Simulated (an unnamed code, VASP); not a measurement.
**CsFeO2: VASP beside the unnamed code**

One calculation is typed for both programs; each brings its own data sets. How far apart do they land? The cell is taken from a series of runs on this material, whose earlier steps may have relaxed, scaled, displaced or heated it; both programs get it as it stands.

Calculated with the unnamed code; plane waves, with VASP 6.6.1 beside it; HSE06.

In doubt: where a d or f shell is part filled, a hybrid can land on a higher state, so the values of those runs are not to be relied on.

## (1) Set-up

The structure is cubic, space group Fd-3m (No. 227). The conventional cell has a = 8.601 Å, b = 8.601 Å, c = 8.601 Å, α = 90.00°, β = 90.00°, γ = 90.00°. Nearest to Cs lie 12 O at 3.57 Å and 4 Cs at 3.72 Å and 4 Fe at 3.72 Å. Nearest to Fe lie 4 O at 1.86 Å. O has 2 Fe at 1.86 Å and 6 Cs at 3.57 Å nearest. Farther neighbours and most contacts between anions are not listed.

Coordinates:

```cif
data_structure
_symmetry_space_group_name_H-M 'Fd-3m:1'
_symmetry_Int_Tables_number 227
_cell_length_a 8.6013
_cell_length_b 8.6013
_cell_length_c 8.6013
_cell_angle_alpha 90.000
_cell_angle_beta 90.000
_cell_angle_gamma 90.000
_cell_volume 636.33
loop_
_atom_site_label
_atom_site_type_symbol
_atom_site_symmetry_multiplicity
_atom_site_Wyckoff_symbol
_atom_site_fract_x
_atom_site_fract_y
_atom_site_fract_z
_atom_site_occupancy
Cs1 Cs 8 a 0.50000 0.00000 0.50000 1
Fe1 Fe 8 b 0.00000 0.00000 0.50000 1
O1 O 16 d 0.12500 0.62500 0.12500 1
```

## (2) the unnamed code: single point, HSE06

The unnamed code runs on its default PAW (the set named soft_2) files.

A single point takes one fixed geometry, so differences don't come from the geometry; what else differs is listed under the comparison.

input.yaml

```yaml
crystal:
  lattice:
    - [0.0, 4.3006251767, 4.3006251767]
    - [4.3006251767, 0.0, 4.3006251767]
    - [4.3006251767, 4.3006251767, 0.0]
  atoms:
    - { symbol: Cs, position: [0.5, 0.5, 0.5] }
    - { symbol: Cs, position: [0.75, 0.75, 0.75] }
    - { symbol: Fe, position: [0.0, 0.0, 0.0], spin: 3.7 }
    - { symbol: Fe, position: [0.25, 0.25, 0.25], spin: 3.7 }
    - { symbol: O, position: [0.125, 0.125, 0.125] }
    - { symbol: O, position: [0.125, 0.125, 0.625] }
    - { symbol: O, position: [0.125, 0.625, 0.125] }
    - { symbol: O, position: [0.625, 0.125, 0.125] }
magnetization:
  spin_polarized: true
kpoints:
  mp_grid: { grid: [4, 4, 4] }
scf:
  lower_state_search: "off"
  occupations: { method: fermi_dirac, width: 0.02 }
hamiltonian:
  xc: hse06
output:
  efg:
    contact_densities: true
    quadrupole_moments_barn: { Cs: -0.00343, O: -0.02558 }
  forces: false
```

Started as:

```bash
$ dft run input.yaml --threads 4 --pin off --max-ram 8192MiB --backend cpu --events-out ev --progress --plain --runs-dir out
```

Numbers of over 12 decimals in the logs are rounded to 6 here.

What it wrote:

```text
Cs: output.efg is read without spin–orbit coupling, which moves field gradients at and beside such atoms by some per cent and up to a factor of two; PAW files take it under magnetization.noncollinear and magnetization.spin_orbit
Engine: dft, aarch64-unknown-linux-gnu
Pseudopotentials: kind: paw
Pseudopotential: Cs, paw, valence charge 9, recommended cutoff 420 eV (normal), Cs.paw
Pseudopotential: Fe, paw, valence charge 16, recommended cutoff 420 eV (normal), Fe.paw
Pseudopotential: O, paw, valence charge 6, recommended cutoff 420 eV (normal), O.paw
Functional definition: HSE06
  parameter a = 0.25
  parameter omega = 0.11/bohr
  exchange = pbe_x - a*pbe_x_sr(omega) + a*exact_x_sr(omega)
  correlation = pbe_c
Crystal: 8 atoms, lattice volume = 159.083 Å³
Basis set: ecut = 420 eV, 3119 PW (Γ)
Bands: 49, of which v1, the nominal top of the filled ones, is band 37 counted from 1 (36 counted from 0)
Symmetry: 48 space group operations
Space group: Fd-3m (ITA 227), of the structure as read, at distance tolerance 5.4e-5 Å
Magnetic group: BNS 227.128 (UNI 1630), of the structure as read, at distance tolerance 5.4e-5 Å
k-points: 8 of 64
Non-local potential: Cs, projectors of the file, l = 0: 3, l = 1: 2, l = 2: 2, l = 3: 2
Non-local potential: Fe, projectors of the file, l = 0: 3, l = 1: 2, l = 2: 3, l = 3: 1
Non-local potential: O, projectors of the file, l = 0: 2, l = 1: 2, l = 2: 1
PAW form: soft (Blöchl's): semilocal exchange-correlation on the pseudo side does not see the compensation charge
PAW frozen core: Cs, regenerated for the run's functional, and the local potential with it (the file was generated under x = pbe(κ = 0.804, μ = 0.219515), c = pbe(β = 0.066725))
PAW frozen core: Fe, regenerated for the run's functional, and the local potential with it (the file was generated under x = pbe(κ = 0.804, μ = 0.219515), c = pbe(β = 0.066725))
PAW frozen core: O, regenerated for the run's functional, and the local potential with it (the file was generated under x = pbe(κ = 0.804, μ = 0.219515), c = pbe(β = 0.066725))
PAW one-centre angular grid: Cs, 194 points (default); XC on 96 Gauss nodes
PAW one-centre angular grid: Fe, 590 points (default); XC on 64 Gauss nodes
PAW one-centre angular grid: O, 110 points (default); XC on 96 Gauss nodes
Initial density: superposition of atomic densities (chi_scale 0.1, normalization cell, long waves kept (reshape's long-wave potential 0.01 eV rms))
Starting moments: Σ|m| = 7.4 μB on 2 of 8 sites
Initial wavefunctions: pseudopotential atomic-orbital guess
Functional: x = pbe(κ = 0.804, μ = 0.219515), c = pbe(β = 0.066725), warm-up for x = pbe(κ = 0.804, μ = 0.219515) + 0.25 (exact − pbe) at short range (hse, ω = 0.207870 Å⁻¹), c = pbe(β = 0.066725); HSE06 as pw.x's `hse` composes it (authors' and Libxc's form: `xc: wpbeh`)
iter 1 solved again at ethr=2.98e-2 eV; its pass at ethr=1.00e-1 eV (dr2=2.20e1 eV) is discarded
SCF iter   1: F=—  HF=-22574.837176 eV  |F-HF|=—  |Δ(HF+E_count)|=         —  Δρ=9.75e-2 (↑3.72e-2 ↓9.75e-2)  dr2=2.20e1  dr2_m=2.43e0  M=5.760 μB ∫|m|=5.846 μB  β_m=0.30  ethr=2.98e-2  ⟨swp⟩=2.7  Hψ=3997  notcnv=0
preconditioner: auto → Kerker (q_TF=auto, 2.402 Å⁻¹)  [metal: Δε(μ)=0.042 eV  Ē_g=9.545 eV  σ=0.020 eV  W_gap=0.40  n_scr=26 (ndim 8)  ℏωp=21.6 eV  f_vac=0.000  D(μ)=8.04/eV (n_scr^D=64)]
spin=Collinear: Kerker preconditioning applied to the charge; magnetization (m = ρ↑ − ρ↓) channel mixes plain (no charge-response kernel on spin).
SCF iter   2: F=—  HF=-22573.130173 eV  |F-HF|=—  |Δ(HF+E_count)|=    1.71e0  Δρ=5.49e-2 (↑2.36e-2 ↓5.49e-2)  dr2=5.11e0  dr2_m=1.36e0  M=9.259 μB ∫|m|=9.259 μB  β_m=0.30  ethr=2.97e-2  ⟨swp⟩=3.1  Hψ=1727  notcnv=0
Mixer restart at iter 2: flushing history
spin-set hold released at iteration 2 (the charge has settled, or the pull on large starting moments outlasts its swing): the magnetisation degrees of freedom join the quasi-Newton model from the next iteration; the mixer history was flushed
SCF iter   3: F=—  HF=-22572.721114 eV  |F-HF|=—  |Δ(HF+E_count)|=   4.09e-1  Δρ=1.64e-2 (↑1.07e-2 ↓1.64e-2)  dr2=7.57e-1  dr2_m=1.67e-1  M=8.424 μB ∫|m|=8.424 μB  β_m=0.33  ethr=6.91e-3  ⟨swp⟩=3.1  Hψ=1759  notcnv=0
SCF iter   4: F=—  HF=-22572.749831 eV  |F-HF|=—  |Δ(HF+E_count)|=   2.87e-2  Δρ=1.41e-2 (↑1.01e-2 ↓1.41e-2)  dr2=5.45e-1  dr2_m=1.53e-1  M=8.660 μB ∫|m|=8.660 μB  β_m=0.32  ethr=1.02e-3  ⟨swp⟩=4.3  Hψ=1728  notcnv=0  defer=29
SCF iter   5: F=—  HF=-22572.741854 eV  |F-HF|=—  |Δ(HF+E_count)|=   7.98e-3  Δρ=7.44e-3 (↑5.13e-3 ↓7.44e-3)  dr2=2.00e-1  dr2_m=4.12e-2  M=8.832 μB ∫|m|=8.833 μB  β_m=0.58  ethr=7.37e-4  ⟨swp⟩=4.1  Hψ=1642  notcnv=0  defer=1
[...]
Frozen-core exchange: fock
SCF iter   1: F=—  HF=-22581.232277 eV  |F-HF|=—  |Δ(HF+E_count)|=         —  Δρ=1.26e-4 (↑7.00e-5 ↓1.26e-4)  dr2=2.93e-5  dr2_m=6.18e-6  M=10.000 μB ∫|m|=10.106 μB  β_m=0.30  ethr=1.11e-5  ⟨swp⟩=3.0  Hψ=1675  notcnv=0
preconditioner: auto → none  [insulator: Δε(μ)=2.787 eV  Ē_g=12.644 eV  σ=0.020 eV  W_gap=1.00  n_scr=26 (ndim 8)  ℏωp=21.6 eV  f_vac=0.006  D(μ)=0.00/eV (n_scr^D=0)]
[...]
SCF 3 converged in 6 iterations: F = -22581.232356 eV  dr2 = 5.94e-8
  greatest PAW one-centre occupation: 1.004 electrons in one spin orbital (limit 2), on the Fe atom at site 3 (counted from 0), in its partial waves of l = 1
hybrid outer 2: dexx = +3.960e-5 eV, tail = 1.53e-6 eV, Δε = 1.34e-2 eV (about 4.96e-4 eV left of the loop's levels)
Exchange kernel: α = 0.2500, screened, ω = 0.2079 Å⁻¹, Wigner–Seitz truncation, v(0) = 1046.6882 eV·Å³, q-mesh 4×4×4, nearest image of the exchange supercell L = 24.33 Å, pair-density grid 32×32×32, without the augmentation charges, whose exchange is taken in its separable form by FFT convolution over the k-point mesh (sized by the pseudopotential files, 36×36×36 at the most), smooth part of the exact exchange by density-matrix convolution
Frozen-core exchange: fock
SCF iter   1: F=—  HF=-22581.232353 eV  |F-HF|=—  |Δ(HF+E_count)|=         —  Δρ=1.04e-5 (↑1.00e-5 ↓1.04e-5)  dr2=2.61e-7  dr2_m=9.23e-8  M=10.000 μB ∫|m|=10.108 μB  β_m=0.30  ethr=1.04e-8  ⟨swp⟩=4.4  Hψ=1664  notcnv=0
preconditioner: auto → none  [insulator: Δε(μ)=2.789 eV  Ē_g=12.645 eV  σ=0.020 eV  W_gap=1.00  n_scr=26 (ndim 8)  ℏωp=21.6 eV  f_vac=0.006  D(μ)=0.00/eV (n_scr^D=0)]
SCF iter   2: F=—  HF=-22581.232353 eV  |F-HF|=—  |Δ(HF+E_count)|=   7.48e-9  Δρ=9.50e-6 (↑9.50e-6 ↓5.35e-6)  dr2=4.03e-8  dr2_m=6.72e-8  M=10.000 μB ∫|m|=10.108 μB  β_m=0.42  ethr=3.38e-10  ⟨swp⟩=3.5  Hψ=1763  notcnv=0
SCF iter   3: F=-22581.232353 eV  HF=-22581.232353 eV  |F-HF|=3.70e-9  |Δ(HF+E_count)|=   7.76e-9  Δρ=4.17e-6 (↑4.17e-6 ↓2.99e-6)  dr2=1.06e-8  dr2_m=1.39e-8  M=10.000 μB ∫|m|=10.108 μB  ethr=5.26e-11  ⟨swp⟩=4.0  Hψ=1935  notcnv=0
SCF 4 converged in 3 iterations: F = -22581.232353 eV  dr2 = 1.06e-8
hybrid outer 3: dexx = +6.759e-8 eV, tail = 7.01e-8 eV, Δε = 6.31e-4 eV (about 1.95e-4 eV left of the loop's levels)
this state was not tested for a lower state beside it, because the functional holds exact exchange (a hybrid, or Hartree-Fock), whose exchange loop this test does not read (fock_operator); the stability check (scf.self_checks: high) cannot read this state: a pseudopotential is PAW: the check reads norm-conserving sets alone
hybrid SCF converged: 3 outer / 15 inner (+16 warm-up), last move |dexx| = 6.76e-8 eV, tail = 7.01e-8 eV
Magnetization: 10.0000 μB (42.0000 up, 32.0000 down)
Absolute magnetization: 10.1081 μB (∫|ρ↑−ρ↓|, with the PAW one-centre terms)
Spin contamination: 0.0287 ħ² per cell (⟨S²⟩ above its minimum at these occupations)
Per-site moments (μB) at R_I (Å): [(-0.0057124, 1.470930), (-0.0057124, 1.470930), (3.836948, 0.768168), (3.836948, 0.768168), (0.331931, 0.768168), (0.331931, 0.768168), (0.331931, 0.768168), (0.331931, 0.768168)]
Free energy (F): -22581.232353 eV
Frozen-core exchange: fock
Harris-Foulkes:  -22581.232353 eV  (|F-HF|=3.70e-9)
Internal energy: -22581.232353 eV  (E = F + TS)
E sigma→0 (E₀):  -22581.232353 eV
Fermi energy:    7.585666 eV
--- Per-component energies (eV) ---
  E_band       = -1089.964889
  E_kinetic    = 1656.582171
  E_local      = -10020.635821  (includes V_loc(G=0)·N_el)
  E_nonlocal   = 701.098698
  E_hartree    = 4225.953265
  E_xc         = -700.272587
  E_vxc        = -736.979954  (∫ρ·V_xc dr)
  E_exx        = -261.199646  (= α·E_x^exact, valence–valence)
  E_paw        = -13420.957144  (= ΣΔE_a)
  E_vpaw       = -619.553521  (= ΣTr[D̂ρ^β])
  E_aug_tail   = 0.011395  (compensation charges beyond the density's cutoff)
  E_ewald      = -4760.983004
  E_core_change = -0.829681  (= ΣΔE_core)
  E_smearing   = -0.000000  (= −TS)
  E_closure    = -0.000000  (closes the sum)
  Σ components = -22581.232353   (vs F -22581.232353, Δ=-3.64e-12)
--- PAW observables at the nuclei: V_zz in 10²¹ V/m², potentials from the cell's mean, atoms counted from 1 ---
  atom   1  Cs V_zz =    -0.000000   η = 0.0000   by run symmetry: forbidden   C_q = +0.0000 MHz
            electrostatic potential = -9374.443540 V   contact ρ = 1897479.049412 e/Å³   contact ρ_s (e/Å³): all electrons -0.107563, valence -0.090308
  atom   2  Cs V_zz =    -0.000000   η = 0.0000   by run symmetry: forbidden   C_q = +0.0000 MHz
            electrostatic potential = -9374.443540 V   contact ρ = 1897479.049412 e/Å³   contact ρ_s (e/Å³): all electrons -0.107563, valence -0.090308
  atom   3  Fe V_zz =    -0.000000   η = 0.0000   by run symmetry: forbidden
            electrostatic potential = -3201.531049 V   contact ρ = 100465.902002 e/Å³   contact ρ_s (e/Å³): all electrons -4.226627, valence +6.989134
  atom   4  Fe V_zz =    -0.000000   η = 0.0000   by run symmetry: forbidden
            electrostatic potential = -3201.531049 V   contact ρ = 100465.902002 e/Å³   contact ρ_s (e/Å³): all electrons -4.226627, valence +6.989134
  atom   5  O  V_zz =    +3.172075   η = 0.0000   by run symmetry: allowed   C_q = -1.9620 MHz
            electrostatic potential = -623.572711 V   contact ρ = 2152.691491 e/Å³   contact ρ_s (e/Å³): all electrons +1.754562, valence +2.315464
  atom   6  O  V_zz =    +3.172075   η = 0.0000   by run symmetry: allowed   C_q = -1.9620 MHz
            electrostatic potential = -623.572711 V   contact ρ = 2152.691491 e/Å³   contact ρ_s (e/Å³): all electrons +1.754562, valence +2.315464
  atom   7  O  V_zz =    +3.172075   η = 0.0000   by run symmetry: allowed   C_q = -1.9620 MHz
            electrostatic potential = -623.572711 V   contact ρ = 2152.691491 e/Å³   contact ρ_s (e/Å³): all electrons +1.754562, valence +2.315464
  atom   8  O  V_zz =    +3.172075   η = 0.0000   by run symmetry: allowed   C_q = -1.9620 MHz
            electrostatic potential = -623.572711 V   contact ρ = 2152.691491 e/Å³   contact ρ_s (e/Å³): all electrons +1.754562, valence +2.315464
--- Band table (eV; the first three rows and the last of 16) ---
  k-point 0 ↑: bands = [... 33 lower, 2.2429, 4.2663, 4.2663, 4.2663, 4.4004, 4.4004, 6.1875, 6.1875, ... 3 higher]
  k-point 1 ↑: bands = [... 33 lower, 2.6272, 4.2068, 4.2068, 4.2699, 4.4500, 4.4500, 5.4295, 6.0469, ... 3 higher]
  k-point 2 ↑: bands = [... 33 lower, 3.8030, 4.0777, 4.1410, 4.1410, 4.2736, 4.5079, 4.5079, 5.9063, ... 3 higher]
  k-point 7 ↓: bands = [... 33 lower, 9.5647, 10.0503, 10.0503, 10.4652, 10.4652, 10.8898, 10.8898, 11.3998, ... 3 higher]
  guard bands above this table: 5 of the run's 49 bands. The solve was not asked for them (output.publish_guard_bands: true or output.eigenvalues: true publishes all)
```

Run time: 56 s. Hardware: 4 threads of Arm Neoverse V2, shared host; peak memory 2.6 GiB.

Reading the cycles: dr2 is the Hartree energy of the density residual (eV), the measure of convergence; HF is the Harris–Foulkes estimate of the energy, which meets the free energy F at convergence.

(Continued in part 2 of 2.)

[Lines on the potential files, build, host, timing and source positions are cut from VASP's logs without a mark.]

[Logs are printed without paths, hosts, clocks, repeated set-up lines and the standing remarks that a program may print on its own settings, such as how far it seeks lower states.]

[Hosts, paths, dates, database ids (printed as entryN), source tags and the programs' standing remarks are cut or masked in the printed files.]

[VASP runs that did not converge can be left out without a line of their own.]
